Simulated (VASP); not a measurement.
# K3Sr (Fm-3m) in VASP: further runs, part 2 of 2

VASP 6.6.1. Earlier steps stand in the parts before.

## (3) Single point, PBEsol+D3(BJ)

This run uses another cell than the first one, of 61.64 Å³/atom.

Contents of INCAR:

```
SYSTEM = K3Sr
PREC = Accurate ; ENCUT = 520
EDIFF = 1E-6 ; ISMEAR = 1
SIGMA = 0.1 ; LREAL = .False.
LASPH = .True. ; NELM = 100
ALGO = Normal ; ISIF = 2
LWAVE = .False. ; LCHARG = .True.
GGA = PS ; IVDW = 12
LELF = .True. ; LVHAR = .True.
NBANDS = 26
```

Contents of KPOINTS:

```
regular mesh
0
Gamma
  4 4 4
  0 0 0
```

Contents of POSCAR:

```
K3Sr
1.0
    0.0000000000      4.9769397844      4.9769397844
    4.9769397844      0.0000000000      4.9769397844
    4.9769397844      4.9769397844      0.0000000000
K Sr
3 1
Direct
    0.2500000000      0.2500000000      0.2500000000
    0.7500000000      0.7500000000      0.7500000000
    0.5000000000      0.5000000000      0.5000000000
    0.0000000000      0.0000000000      0.0000000000
```

Potentials or basis: VASP PAW PBE potentials, release 64 (K_sv, Sr_sv).

Run with:

```console
cat potpaw_PBE.64/K_sv/POTCAR potpaw_PBE.64/Sr_sv/POTCAR > POTCAR
mpirun -np 1 vasp_std > vasp.out
```

OUTCAR:

```text
SYSTEM = K3Sr
   PREC = Accurate
   ENCUT = 520
   EDIFF = 1E-6
   ISMEAR = 1
   LREAL = .False.
   LASPH = .True.
   NELM = 100
   ISIF = 2
   GGA = PS
   IVDW = 12
 IVDW          = 12

 ion  position               nearest neighbor table
   1  0.250  0.250  0.250-   4 4.31   4 4.31   4 4.31   4 4.31
   2  0.750  0.750  0.750-   4 4.31   4 4.31   4 4.31   4 4.31
   3  0.500  0.500  0.500-
   4  0.000  0.000  0.000-   2 4.31   2 4.31   2 4.31   1 4.31   2 4.31   1 4.31   1 4.31   1 4.31

  LATTYP: Found a face centered cubic cell.
 ALAT       =     9.9538795688

  Lattice vectors:

 A1 = (   0.0000000000,   4.9769397844,   4.9769397844)
 A2 = (   4.9769397844,   0.0000000000,   4.9769397844)
 A3 = (   4.9769397844,   4.9769397844,   0.0000000000)

Analysis of symmetry for initial positions (statically):
=====================================================================
 Subroutine PRICEL returns:
 Original cell was already a primitive cell.

 Routine SETGRP: Setting up the symmetry group for a
 face centered cubic supercell.

 Subroutine GETGRP returns: Found 48 space group operations
 (whereof 48 operations were pure point group operations)
 out of a pool of 48 trial point group operations.

The static configuration has the point symmetry O_h .

Analysis of symmetry for dynamics (positions and initial velocities):
=====================================================================
 Subroutine PRICEL returns:
 Original cell was already a primitive cell.

 Routine SETGRP: Setting up the symmetry group for a
 face centered cubic supercell.

 Subroutine GETGRP returns: Found 48 space group operations
 (whereof 48 operations were pure point group operations)
 out of a pool of 48 trial point group operations.

The dynamic configuration has the point symmetry O_h .

 Subroutine INISYM returns: Found 48 space group operations
 (whereof 48 operations are pure point group operations),
 and found     1 'primitive' translations

----------------------------------------------------------------------------------------

                                     Primitive cell

  volume of cell :     246.5569

  direct lattice vectors                    reciprocal lattice vectors
     0.000000000  4.976939784  4.976939784    -0.100463341  0.100463341  0.100463341
     4.976939784  0.000000000  4.976939784     0.100463341 -0.100463341  0.100463341
     4.976939784  4.976939784  0.000000000     0.100463341  0.100463341 -0.100463341

  length of vectors
     7.038455742  7.038455742  7.038455742     0.174007611  0.174007611  0.174007611

  position of ions in fractional coordinates (direct lattice)
     0.250000000  0.250000000  0.250000000
     0.750000000  0.750000000  0.750000000
     0.500000000  0.500000000  0.500000000
     0.000000000  0.000000000  0.000000000

  ion indices of the primitive-cell ions
   primitive index   ion index
                 1           1
                 2           2
                 3           3
                 4           4

----------------------------------------------------------------------------------------

 KPOINTS: regular mesh

Automatic generation of k-mesh.
 Grid dimensions read from file:
 generate k-points for:    4    4    4

 Generating k-lattice:

  Cartesian coordinates                     Fractional coordinates (reciprocal lattice)
    -0.025115835  0.025115835  0.025115835     0.250000000  0.000000000  0.000000000
     0.025115835 -0.025115835  0.025115835     0.000000000  0.250000000  0.000000000
     0.025115835  0.025115835 -0.025115835     0.000000000  0.000000000  0.250000000

  Length of vectors
     0.043501903  0.043501903  0.043501903

  Shift w.r.t. Gamma in fractional coordinates (k-lattice)
     0.000000000  0.000000000  0.000000000

 Subroutine IBZKPT returns following result:
 ===========================================

 Found      8 irreducible k-points:

 Following reciprocal coordinates:
            Coordinates               Weight
  0.000000  0.000000  0.000000      1.000000
  0.250000  0.000000  0.000000      8.000000
  0.500000  0.000000  0.000000      4.000000
  0.250000  0.250000  0.000000      6.000000
  0.500000  0.250000  0.000000     24.000000
 -0.250000  0.250000  0.000000     12.000000
  0.500000  0.500000  0.000000      3.000000
 -0.250000  0.500000  0.250000      6.000000
   k-points           NKPTS =      8   k-points in BZ     NKDIM =      8   number of bands    NBANDS=     26
   number of dos      NEDOS =    301   number of ions     NIONS =      4
   total plane-waves  NPLWV = 157464
   dimension x,y,z NGX =    54 NGY =   54 NGZ =   54
   dimension x,y,z NGXF=   108 NGYF=  108 NGZF=  108
   ions per type =               3   1
   NGX,Y,Z   is equivalent  to a cutoff of  12.75, 12.75, 12.75 a.u.
   NGXF,Y,Z  is equivalent  to a cutoff of  25.51, 25.51, 25.51 a.u.
 SYSTEM =  K3Sr
   PREC   = accura    normal or accurate (medium, high low for compatibility)
   ISTART =      0    job   : 0-new  1-cont  2-samecut
   ICHARG =      2    charge: 1-file 2-atom 10-const
   ISPIN  =      1    spin polarized calculation?
   LNONCOLLINEAR =      F non collinear calculations
   LSORBIT =      F    spin-orbit coupling
   LASPH  =      T    aspherical Exc in radial PAW
   ENCUT  =  520.0 eV  38.22 Ry    6.18 a.u.  13.09 13.09 13.09*2*pi/ulx,y,z
   NELM   =    100;   NELMIN=  2; NELMDL= -5     # of ELM steps
   EDIFF  = 0.1E-05   stopping-criterion for ELM
   LREAL  =      F    real-space projection
   EDIFFG = 0.1E-04   stopping-criterion for IOM
   NSW    =      0    number of steps for IOM
   IBRION =     -1    ionic relax: 0-MD 1-quasi-New 2-CG
   NFREE  =      0    steps in history (QN), initial steepest desc. (CG)
   ISIF   =      2    stress and relaxation
   ISYM   =      2    0-nonsym 1-usesym 2-fastsym
   POTIM  = 0.5000    time-step for ionic-motion
   TEBEG  =    0.0;   TEEND  =   0.0 temperature during run
   PSTRESS=    0.0 pullay stress
   NELECT =      37.0000    total number of electrons
   NUPDOWN=      -1.0000    fix difference up-down
   EMIN   =  10.00;   EMAX   =-10.00  energy-range for DOS
   EFERMI =   0.00;   METHOD = LEGACY
   ISMEAR =     1;   SIGMA  =   0.10  broadening in eV -4-tet -1-fermi 0-gaus
   EFERMI_NEDOS =   21; number of points for ismear=-14 and -15
   IALGO  =     38    algorithm
   IMIX   =      4    mixing-type and parameters
     AMIX     =   0.40;   BMIX     =  1.00
     AMIX_MAG =   1.60;   BMIX_MAG =  1.00
  volume/ion in A,a.u.               =      61.64       415.96
  Fermi-wavevector in a.u.,A,eV,Ry     =   0.869967  1.644000 10.297480  0.756843
  Thomas-Fermi vector in A             =   1.988865
   LORBIT       =      0    0 simple, 1 ext, 2 COOP (PROOUT), +10 PAW based schemes
   GGA     = PS    functional components
   LHFCALC =     F    Hartree Fock is set to
   AEXX    =    0.0000 exact exchange contribution
   IVDW    =    12    specifies the selected vdW correction
   LEPSILON=     F    determine dielectric tensor
   LRPA    =     F    only Hartree local field effects (RPA)
 non-spin polarized calculation
 Methfessel and Paxton  Order N= 1 SIGMA  =   0.10
  energy-cutoff  :      520.00
  volume of cell :      246.56
 maximum number of plane-waves:      6710
 NGX is ok and might be reduce to    54
   NGX = 27   NGY = 27   NGZ = 27

 number of electron      36.9999996 magnetization

 Free energy of the ion-electron system (eV)
  ---------------------------------------------------
  ext. energy  EPLUGINS =         0.00000000
  ---------------------------------------------------
  free energy    TOTEN  =        -4.74981980 eV

  energy without entropy =       -4.73872803  energy(sigma->0) =       -4.74612254

 E-fermi :   0.3539     XC(G=0):  -6.4141

 val. band max:        0.3238546010   @ k =   0.5000   0.2500   0.0000
 cond. band min:       0.3576848370   @ k =   0.2500   0.0000   0.0000
 fundamental gap:      0.0338302360
 Fermi energy:         0.3539041003

 k-point     1 :       0.0000    0.0000    0.0000
  band No.  band energies     occupation
      1     -37.0505      2.00000
      2     -31.2448      2.00000
      3     -31.1583      2.00000
      4     -31.1569      2.00000
      5     -19.0125      2.00000
      6     -19.0125      2.00000
[... 221 lines left out ...]
     25       2.1127     -0.00000
     26       3.3672      0.00000

------------------------ aborting loop because EDIFF is reached ----------------------------------------

 Edisp (eV)   -0.63707

 E8    (eV) :    -0.4784

  FORCE on cell =-STRESS in cart. coord.  units (eV):
  Direction    XX          YY          ZZ          XY          YZ          ZX
  --------------------------------------------------------------------------------------
  -------------------------------------------------------------------------------------
  Total      -0.02560    -0.02560    -0.02560    -0.00000     0.00000     0.00000
  in kB      -0.16638    -0.16638    -0.16638    -0.00000     0.00000     0.00000
  external pressure =       -0.17 kB  Pullay stress =        0.00 kB

 VOLUME and BASIS-vectors are now :
 -----------------------------------------------------------------------------
  energy-cutoff  :      520.00
  volume of cell :      246.56
      direct lattice vectors                 reciprocal lattice vectors
     0.000000000  4.976939784  4.976939784    -0.100463341  0.100463341  0.100463341
     4.976939784  0.000000000  4.976939784     0.100463341 -0.100463341  0.100463341
     4.976939784  4.976939784  0.000000000     0.100463341  0.100463341 -0.100463341

 POSITION                                       TOTAL-FORCE (eV/Angst)
 -----------------------------------------------------------------------------------
      2.48847      2.48847      2.48847        -0.000000     -0.000000     -0.000000
      7.46541      7.46541      7.46541         0.000000      0.000000      0.000000
      4.97694      4.97694      4.97694         0.000000     -0.000000     -0.000000
      0.00000      0.00000      0.00000         0.000000     -0.000000     -0.000000
 -----------------------------------------------------------------------------------
    total drift:                                0.000000      0.000000      0.000000

  FREE ENERGIE OF THE ION-ELECTRON SYSTEM (eV)
  ---------------------------------------------------
  free  energy   TOTEN  =        -5.3868864841 eV

  energy  without entropy=       -5.3757947149  energy(sigma->0) =       -5.38318923
```

OSZICAR:

```text
N       E                     dE             d eps       ncg     rms          rms(c)
DAV:   1     0.261685859364E+03    0.26169E+03   -0.15716E+04   416   0.116E+03
DAV:   2     0.166468434981E+02   -0.24504E+03   -0.24230E+03   500   0.323E+02
DAV:   3    -0.366575449296E+01   -0.20313E+02   -0.20152E+02   654   0.712E+01
DAV:   4    -0.470332127758E+01   -0.10376E+01   -0.10362E+01   582   0.145E+01
DAV:   5    -0.476008470847E+01   -0.56763E-01   -0.56746E-01   618   0.239E+00    0.117E+01
DAV:   6    -0.475238485773E+01    0.76999E-02   -0.30093E-02   510   0.108E+00    0.681E+00
DAV:   7    -0.474937860761E+01    0.30063E-02   -0.32765E-02   518   0.105E+00    0.390E-01
DAV:   8    -0.474975693845E+01   -0.37833E-03   -0.41981E-03   592   0.389E-01    0.126E-01
DAV:   9    -0.474979047427E+01   -0.33536E-04   -0.18007E-04   608   0.567E-02    0.692E-02
DAV:  10    -0.474982028057E+01   -0.29806E-04   -0.35946E-05   576   0.435E-02    0.208E-02
DAV:  11    -0.474981979745E+01    0.48312E-06   -0.15217E-06   360   0.894E-03
   1 F= -.53868865E+01 E0= -.53831892E+01  d E =-.110918E-01
```

It took 95 s on 1 thread of AMD EPYC 7R13, shared host; peak memory 0.37 GiB.

Results:

```
Free energy                : -5.3869 eV
Pressure                   : 0.0 GPa
Band gap on the k mesh     : zero (an odd number of electrons rules out a gap without spin polarisation)
Dispersion energy per atom : -0.159 eV
```

Levels at points of the mesh, in eV from the Fermi level:
```csv
k point,band 14,band 15,band 16,band 17,band 18,band 19,band 20,band 21,band 22,band 23
"(0.00, 0.00, 0.00)",-15.05,-15.05,-15.05,-2.68,0.90,0.90,0.90,0.94,0.94,1.37
"(0.50, 0.00, 0.00)",-15.06,-15.06,-15.06,-1.62,-1.13,0.77,0.77,1.03,1.11,1.11
"(0.50, 0.50, 0.00)",-15.06,-15.06,-15.06,-1.24,-0.80,0.01,0.09,0.67,0.67,1.63
```

Caveat: the PAW data sets were made with another functional, which shifts forces and pressure a little.

## (4) Single point, PBEsol

This run uses another cell than the first one, of 65.83 Å³/atom.

Contents of INCAR:

```
SYSTEM = K3Sr
PREC = Accurate
ENCUT = 520
EDIFF = 1E-6
ISMEAR = 1
SIGMA = 0.1
LREAL = .FALSE.
LASPH = .TRUE.
NELM = 100
ALGO = Normal
ISIF = 2
LWAVE = .FALSE.
LCHARG = .TRUE.
GGA = PS
LELF = .TRUE.
LVHAR = .TRUE.
NBANDS = 26
```

Contents of KPOINTS:

```
Automatic mesh
0
G
  4 4 4
  0 0 0
```

Contents of POSCAR:

```
K3Sr
1.0
    0.0000000000      5.0871562279      5.0871562279
    5.0871562279      0.0000000000      5.0871562279
    5.0871562279      5.0871562279      0.0000000000
K Sr
3 1
Direct
    0.2500000000      0.2500000000      0.2500000000
    0.7500000000      0.7500000000      0.7500000000
    0.5000000000      0.5000000000      0.5000000000
    0.0000000000      0.0000000000      0.0000000000
```

Run with:

```console
cat potpaw_PBE.64/K_sv/POTCAR potpaw_PBE.64/Sr_sv/POTCAR > POTCAR
mpirun -np 1 vasp_std > vasp.out
```

Run time: 1.9 min. Hardware: 1 thread of AMD EPYC 7R13, shared host; peak memory 0.37 GiB.

Results (log left out):

```yaml
Free_energy: -4.7716 eV
Pressure: 0.0 GPa
Band_gap_on_the_k_mesh: zero (an odd number of electrons rules out a gap without spin polarisation)
```

Levels at points of the mesh, in eV from the Fermi level:
| k point | band 15 | band 16 | band 17 | band 18 | band 19 | band 20 | band 21 | band 22 |
| --- | --- | --- | --- | --- | --- | --- | --- | --- |
| (0.00, 0.00, 0.00) | -15.10 | -15.10 | -2.58 | 0.90 | 0.90 | 0.90 | 0.98 | 0.98 |
| (0.50, 0.00, 0.00) | -15.10 | -15.10 | -1.58 | -1.09 | 0.78 | 0.78 | 1.00 | 1.09 |
| (0.50, 0.50, 0.00) | -15.10 | -15.10 | -1.23 | -0.77 | 0.03 | 0.12 | 0.62 | 0.62 |

Caveat: the PAW data sets were made with another functional, which shifts forces and pressure a little.

## (5) The runs side by side

```csv
level,potentials or basis,cell,gap on the mesh (eV),pressure (GPa)
LDA,"VASP PAW LDA potentials, release 64 (K_sv, Sr_sv)","a = 7.004 Å, angles 60.0°, 4 atoms",none,0.0
PBEsol+D3(BJ),"VASP PAW PBE potentials, release 64 (K_sv, Sr_sv)","a = 7.038 Å, angles 60.0°, 4 atoms",none,0.0
PBEsol,"VASP PAW PBE potentials, release 64 (K_sv, Sr_sv)","a = 7.194 Å, angles 60.0°, 4 atoms",none,0.0
```

Alike in all rows: task single point; no spin polarisation; k mesh 4 × 4 × 4; cutoff (eV) 520; smearing methfessel-paxton 0.1 eV.

Caveats: the PAW data sets were made with another functional, which shifts forces and pressure a little (at least some runs).

Absolute energies hang on the potentials; compare differences alone.

The gap in the log of VASP goes by the Fermi energy; the results here count the filled bands.